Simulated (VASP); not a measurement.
# NaLiICl (P4/mmm) in VASP: single point with PBEsol

Aim: the single point of NaLiICl with PBEsol.

Everything below comes from runs of VASP 6.6.1. Logs are shortened: lines on timing, memory, paths and dates and some standing lists are left out, and cuts for length are marked.

### 1 The cell of the first run

Symmetry: P4/mmm, No. 123, tetragonal system. The conventional cell has a = 4.092 Å, b = 4.092 Å, c = 6.215 Å, α = 90.00°, β = 90.00°, γ = 90.00°. Within 3.8 Å of Na (site symmetry 4/mmm) lie 4 Cl at 2.89 Å and 2 I at 3.11 Å. Within 3.8 Å of Li (site symmetry 4/mmm) lie 4 I at 2.89 Å and 2 Cl at 3.11 Å. Within 3.8 Å of I (site symmetry 4/mmm) lie 4 Li at 2.89 Å and 2 Na at 3.11 Å. Within 3.8 Å of Cl (site symmetry 4/mmm) lie 4 Na at 2.89 Å and 2 Li at 3.11 Å.

### 2 Single point, PBEsol

Contents of INCAR:

```
SYSTEM = NaLiICl
PREC = Accurate
ENCUT = 880
EDIFF = 1E-6
ISMEAR = 0
SIGMA = 0.1
LREAL = Auto
LASPH = .TRUE.
NELM = 120
ALGO = Normal
ISIF = 2
LWAVE = .FALSE.
LCHARG = .FALSE.
GGA = PS
ISYM = -1
NBANDS = 62
GGA_COMPAT = .FALSE.
```

Contents of KPOINTS:

```
explicit points
4
Reciprocal
  0.25000000   0.25000000   0.25000000 2
  0.25000000   0.25000000   0.75000000 2
  0.25000000   0.75000000   0.25000000 2
  0.25000000   0.75000000   0.75000000 2
```

Contents of POSCAR:

```
NaLiICl
1.0
    8.1832720000      0.0000000000      0.0000000000
    0.0000000000      8.1832720000      0.0000000000
   -4.0916360000     -4.0916360000      6.2153440000
Na Li I Cl
4 4 4 4
Direct
    0.5000000000      0.5000000000      0.5000000000
    0.5000000000      0.0000000000      0.5000000000
    0.0000000000      0.5000000000      0.5000000000
    0.0000000000      0.0000000000      0.5000000000
    0.0000000000      0.0000000000      0.0000000000
    0.0000000000      0.5000000000      0.0000000000
    0.5000000000      0.0000000000      0.0000000000
    0.5000000000      0.5000000000      0.0000000000
    0.2500000000      0.2500000000      0.0000000000
    0.2500000000      0.7500000000      0.0000000000
    0.7500000000      0.2500000000      0.0000000000
    0.7500000000      0.7500000000      0.0000000000
    0.2500000000      0.2500000000      0.5000000000
    0.2500000000      0.7500000000      0.5000000000
    0.7500000000      0.2500000000      0.5000000000
    0.7500000000      0.7500000000      0.5000000000
```

Potentials or basis: VASP PAW PBE potentials, release 64 (Na_pv, Li_sv, I, Cl).

The run is started by

```sh
$ cat potpaw_PBE.64/Na_pv/POTCAR potpaw_PBE.64/Li_sv/POTCAR potpaw_PBE.64/I/POTCAR potpaw_PBE.64/Cl/POTCAR > POTCAR
$ mpirun -np 1 vasp_std > vasp.out
```

OUTCAR:

```text
SYSTEM = NaLiICl
   PREC = Accurate
   ENCUT = 880
   EDIFF = 1E-6
   ISMEAR = 0
   LREAL = Auto
   LASPH = .TRUE.
   NELM = 120
   ISIF = 2
   GGA = PS
   ISYM = -1

 ion  position               nearest neighbor table
   1  0.500  0.500  0.500-  12 3.11   9 3.11
   2  0.500  0.000  0.500-  11 3.11  10 3.11
   3  0.000  0.500  0.500-  10 3.11  11 3.11
   4  0.000  0.000  0.500-   9 3.11  12 3.11
   5  0.000  0.000  0.000-   9 2.89  10 2.89  11 2.89  12 2.89
   6  0.000  0.500  0.000-   9 2.89  10 2.89  11 2.89  12 2.89
   7  0.500  0.000  0.000-   9 2.89  10 2.89  11 2.89  12 2.89
   8  0.500  0.500  0.000-   9 2.89  10 2.89  11 2.89  12 2.89
   9  0.250  0.250  0.000-   5 2.89   6 2.89   7 2.89   8 2.89   1 3.11   4 3.11
  10  0.250  0.750  0.000-   5 2.89   6 2.89   7 2.89   8 2.89   2 3.11   3 3.11
  11  0.750  0.250  0.000-   5 2.89   6 2.89   7 2.89   8 2.89   3 3.11   2 3.11
  12  0.750  0.750  0.000-   5 2.89   6 2.89   7 2.89   8 2.89   4 3.11   1 3.11
  13  0.250  0.250  0.500-
  14  0.250  0.750  0.500-
  15  0.750  0.250  0.500-
  16  0.750  0.750  0.500-

IMPORTANT INFORMATION: All symmetrisations will be switched off!
NOSYMM: (Re-)initialisation of all symmetry stuff for point group C_1.

----------------------------------------------------------------------------------------

                                     Primitive cell

  volume of cell :     416.2164

  direct lattice vectors                    reciprocal lattice vectors
     8.183272000  0.000000000  0.000000000     0.122200509  0.000000000  0.080446070
     0.000000000  8.183272000  0.000000000     0.000000000  0.122200509  0.080446070
    -4.091636000 -4.091636000  6.215344000     0.000000000  0.000000000  0.160892140

  length of vectors
     8.183272000  8.183272000  8.491965105     0.146302886  0.146302886  0.160892140

  position of ions in fractional coordinates (direct lattice)
     0.500000000  0.500000000  0.500000000
     0.500000000  0.000000000  0.500000000
     0.000000000  0.500000000  0.500000000
     0.000000000  0.000000000  0.500000000
     0.000000000  0.000000000  0.000000000
     0.000000000  0.500000000  0.000000000
[... 8 lines left out ...]
     0.750000000  0.250000000  0.500000000
     0.750000000  0.750000000  0.500000000

  ion indices of the primitive-cell ions
   primitive index   ion index
                 1           1
                 2           2
                 3           3
                 4           4
                 5           5
                 6           6
[... 8 lines left out ...]
                15          15
                16          16

----------------------------------------------------------------------------------------

 KPOINTS: explicit points

Read explicit list of k-points.

 Found      4 k-points:

 Following reciprocal coordinates:
            Coordinates               Weight
  0.250000  0.250000  0.250000      0.250000
  0.250000  0.250000  0.750000      0.250000
  0.250000  0.750000  0.250000      0.250000
  0.250000  0.750000  0.750000      0.250000
   k-points           NKPTS =      4   k-points in BZ     NKDIM =      4   number of bands    NBANDS=     62
   number of dos      NEDOS =    301   number of ions     NIONS =     16
   total plane-waves  NPLWV = 537600
   dimension x,y,z NGX =    80 NGY =   80 NGZ =   84
   dimension x,y,z NGXF=   160 NGYF=  160 NGZF=  168
   ions per type =               4   4   4   4
   NGX,Y,Z   is equivalent  to a cutoff of  16.25, 16.25, 16.44 a.u.
   NGXF,Y,Z  is equivalent  to a cutoff of  32.50, 32.50, 32.89 a.u.
 SYSTEM =  NaLiICl
   PREC   = accura    normal or accurate (medium, high low for compatibility)
   ISTART =      0    job   : 0-new  1-cont  2-samecut
   ICHARG =      2    charge: 1-file 2-atom 10-const
   ISPIN  =      1    spin polarized calculation?
   LNONCOLLINEAR =      F non collinear calculations
   LSORBIT =      F    spin-orbit coupling
   LASPH  =      T    aspherical Exc in radial PAW
   ENCUT  =  880.0 eV  64.68 Ry    8.04 a.u.  19.79 19.79 20.54*2*pi/ulx,y,z
   NELM   =    120;   NELMIN=  2; NELMDL= -5     # of ELM steps
   EDIFF  = 0.1E-05   stopping-criterion for ELM
   LREAL  =      T    real-space projection
   EDIFFG = 0.1E-04   stopping-criterion for IOM
   NSW    =      0    number of steps for IOM
   IBRION =     -1    ionic relax: 0-MD 1-quasi-New 2-CG
   NFREE  =      0    steps in history (QN), initial steepest desc. (CG)
   ISIF   =      2    stress and relaxation
   ISYM   =     -1    0-nonsym 1-usesym 2-fastsym
   POTIM  = 0.5000    time-step for ionic-motion
   TEBEG  =    0.0;   TEEND  =   0.0 temperature during run
   PSTRESS=    0.0 pullay stress
   NELECT =      96.0000    total number of electrons
   NUPDOWN=      -1.0000    fix difference up-down
   EMIN   =  10.00;   EMAX   =-10.00  energy-range for DOS
   EFERMI =   0.00;   METHOD = LEGACY
   ISMEAR =     0;   SIGMA  =   0.10  broadening in eV -4-tet -1-fermi 0-gaus
   EFERMI_NEDOS =   21; number of points for ismear=-14 and -15
   IALGO  =     38    algorithm
   IMIX   =      4    mixing-type and parameters
     AMIX     =   0.40;   BMIX     =  1.00
     AMIX_MAG =   1.60;   BMIX_MAG =  1.00
  volume/ion in A,a.u.               =      26.01       175.55
  Fermi-wavevector in a.u.,A,eV,Ry     =   1.003981  1.897249 13.714373  1.007978
  Thomas-Fermi vector in A             =   2.136568
   LORBIT       =      0    0 simple, 1 ext, 2 COOP (PROOUT), +10 PAW based schemes
   GGA     = PS    functional components
   LHFCALC =     F    Hartree Fock is set to
   AEXX    =    0.0000 exact exchange contribution
   IVDW    =     0    specifies the selected vdW correction
   LEPSILON=     F    determine dielectric tensor
   LRPA    =     F    only Hartree local field effects (RPA)
 non-spin polarized calculation
 Gauss-broadening in eV      SIGMA  =   0.10
  energy-cutoff  :      880.00
  volume of cell :      416.22
 maximum number of plane-waves:     24683
 NGX is ok and might be reduce to    80
   NGX = 39   NGY = 39   NGZ = 41

 number of electron      96.0000001 magnetization

 Free energy of the ion-electron system (eV)
  ---------------------------------------------------
  ext. energy  EPLUGINS =         0.00000000
  ---------------------------------------------------
  free energy    TOTEN  =       -51.80938300 eV

  energy without entropy =      -51.80938300  energy(sigma->0) =      -51.80938300

 E-fermi :   0.9207     XC(G=0):  -8.1032

 val. band max:        0.3395775861   @ k =   0.2500   0.7500   0.2500
 cond. band min:       5.4405136803   @ k =   0.2500   0.2500   0.7500
 fundamental gap:      5.1009360942
 Fermi energy:         0.9206528261

 k-point     1 :       0.2500    0.2500    0.2500
  band No.  band energies     occupation
      1     -43.7741      2.00000
      2     -43.7740      2.00000
      3     -43.7740      2.00000
      4     -43.7738      2.00000
      5     -21.0264      2.00000
      6     -21.0254      2.00000
[... 52 lines left out ...]
     59       7.5110      0.00000
     60       7.5110      0.00000

 k-point     2 :       0.2500    0.2500    0.7500
  band No.  band energies     occupation
      1     -43.7741      2.00000
      2     -43.7740      2.00000
      3     -43.7740      2.00000
      4     -43.7738      2.00000
      5     -21.0259      2.00000
      6     -21.0259      2.00000
[... 52 lines left out ...]
     59       7.5236      0.00000
     60       7.5236      0.00000

 k-point     3 :       0.2500    0.7500    0.2500
  band No.  band energies     occupation
      1     -43.7741      2.00000
      2     -43.7740      2.00000
      3     -43.7740      2.00000
      4     -43.7738      2.00000
      5     -21.0262      2.00000
      6     -21.0256      2.00000
[... 52 lines left out ...]
     59       7.5547      0.00000
     60       7.6003      0.00000

 k-point     4 :       0.2500    0.7500    0.7500
  band No.  band energies     occupation
      1     -43.7741      2.00000
      2     -43.7740      2.00000
      3     -43.7740      2.00000
      4     -43.7738      2.00000
      5     -21.0262      2.00000
      6     -21.0256      2.00000
[... 52 lines left out ...]
     59       7.5546      0.00000
     60       7.6008      0.00000
 [bands above 60 left out]

------------------------ aborting loop because EDIFF is reached ----------------------------------------

  FORCE on cell =-STRESS in cart. coord.  units (eV):
  Direction    XX          YY          ZZ          XY          YZ          ZX
  --------------------------------------------------------------------------------------
  -------------------------------------------------------------------------------------
  Total       -3.0221878     -3.0222254     -2.5303530     -0.0651494      0.0336141      0.0335718
  in kB      -11.6335667    -11.6337116     -9.7403049     -0.2507851      0.1293935      0.1292307
  external PRESSURE =     -11.0025277 kB  Pullay stress =       0.0000000 kB

 VOLUME and BASIS-vectors are now :
 -----------------------------------------------------------------------------
  energy-cutoff  :      880.00
  volume of cell :      416.22
      direct lattice vectors                 reciprocal lattice vectors
     8.183272000  0.000000000  0.000000000     0.122200509  0.000000000  0.080446070
     0.000000000  8.183272000  0.000000000     0.000000000  0.122200509  0.080446070
    -4.091636000 -4.091636000  6.215344000     0.000000000  0.000000000  0.160892140

 POSITION                                       TOTAL-FORCE (eV/Angst)
 -----------------------------------------------------------------------------------
      2.04582      2.04582      3.10767         0.000003     -0.000001     -0.000000
      2.04582     -2.04582      3.10767         0.000001      0.000001     -0.000002
     -2.04582      2.04582      3.10767        -0.000001     -0.000001      0.000002
     -2.04582     -2.04582      3.10767        -0.000000      0.000001     -0.000001
      0.00000      0.00000      0.00000         0.000000     -0.000002      0.000001
      0.00000      4.09164      0.00000         0.000000     -0.000001      0.000001
[... 8 lines left out ...]
      4.09164      0.00000      3.10767        -0.000004      0.000009      0.000007
      4.09164      4.09164      3.10767        -0.000012     -0.000012      0.000007
 -----------------------------------------------------------------------------------
    total drift:                                0.000002      0.000005      0.000004

  FREE ENERGIE OF THE ION-ELECTRON SYSTEM (eV)
  ---------------------------------------------------
  free  energy   TOTEN  =       -51.8093830027 eV

  energy  without entropy=      -51.8093830027  energy(sigma->0) =      -51.80938300
```

It took 5.3 min on 1 thread of Intel Xeon 6975P-C (Granite Rapids), shared host; peak memory 1.1 GiB.

What came out:

| Property | Result |
| --- | --- |
| Free energy | -51.8094 eV |
| Pressure | -1.1 GPa |
| Band gap on the k mesh | 5.10 eV |

Caveat: the PAW data sets were made with another functional, which shifts forces and pressure a little; spin-orbit coupling is left out, which moves the levels of the heavy elements; a shifted mesh leaves out Γ, where band edges can lie. A k mesh can miss the band edges.
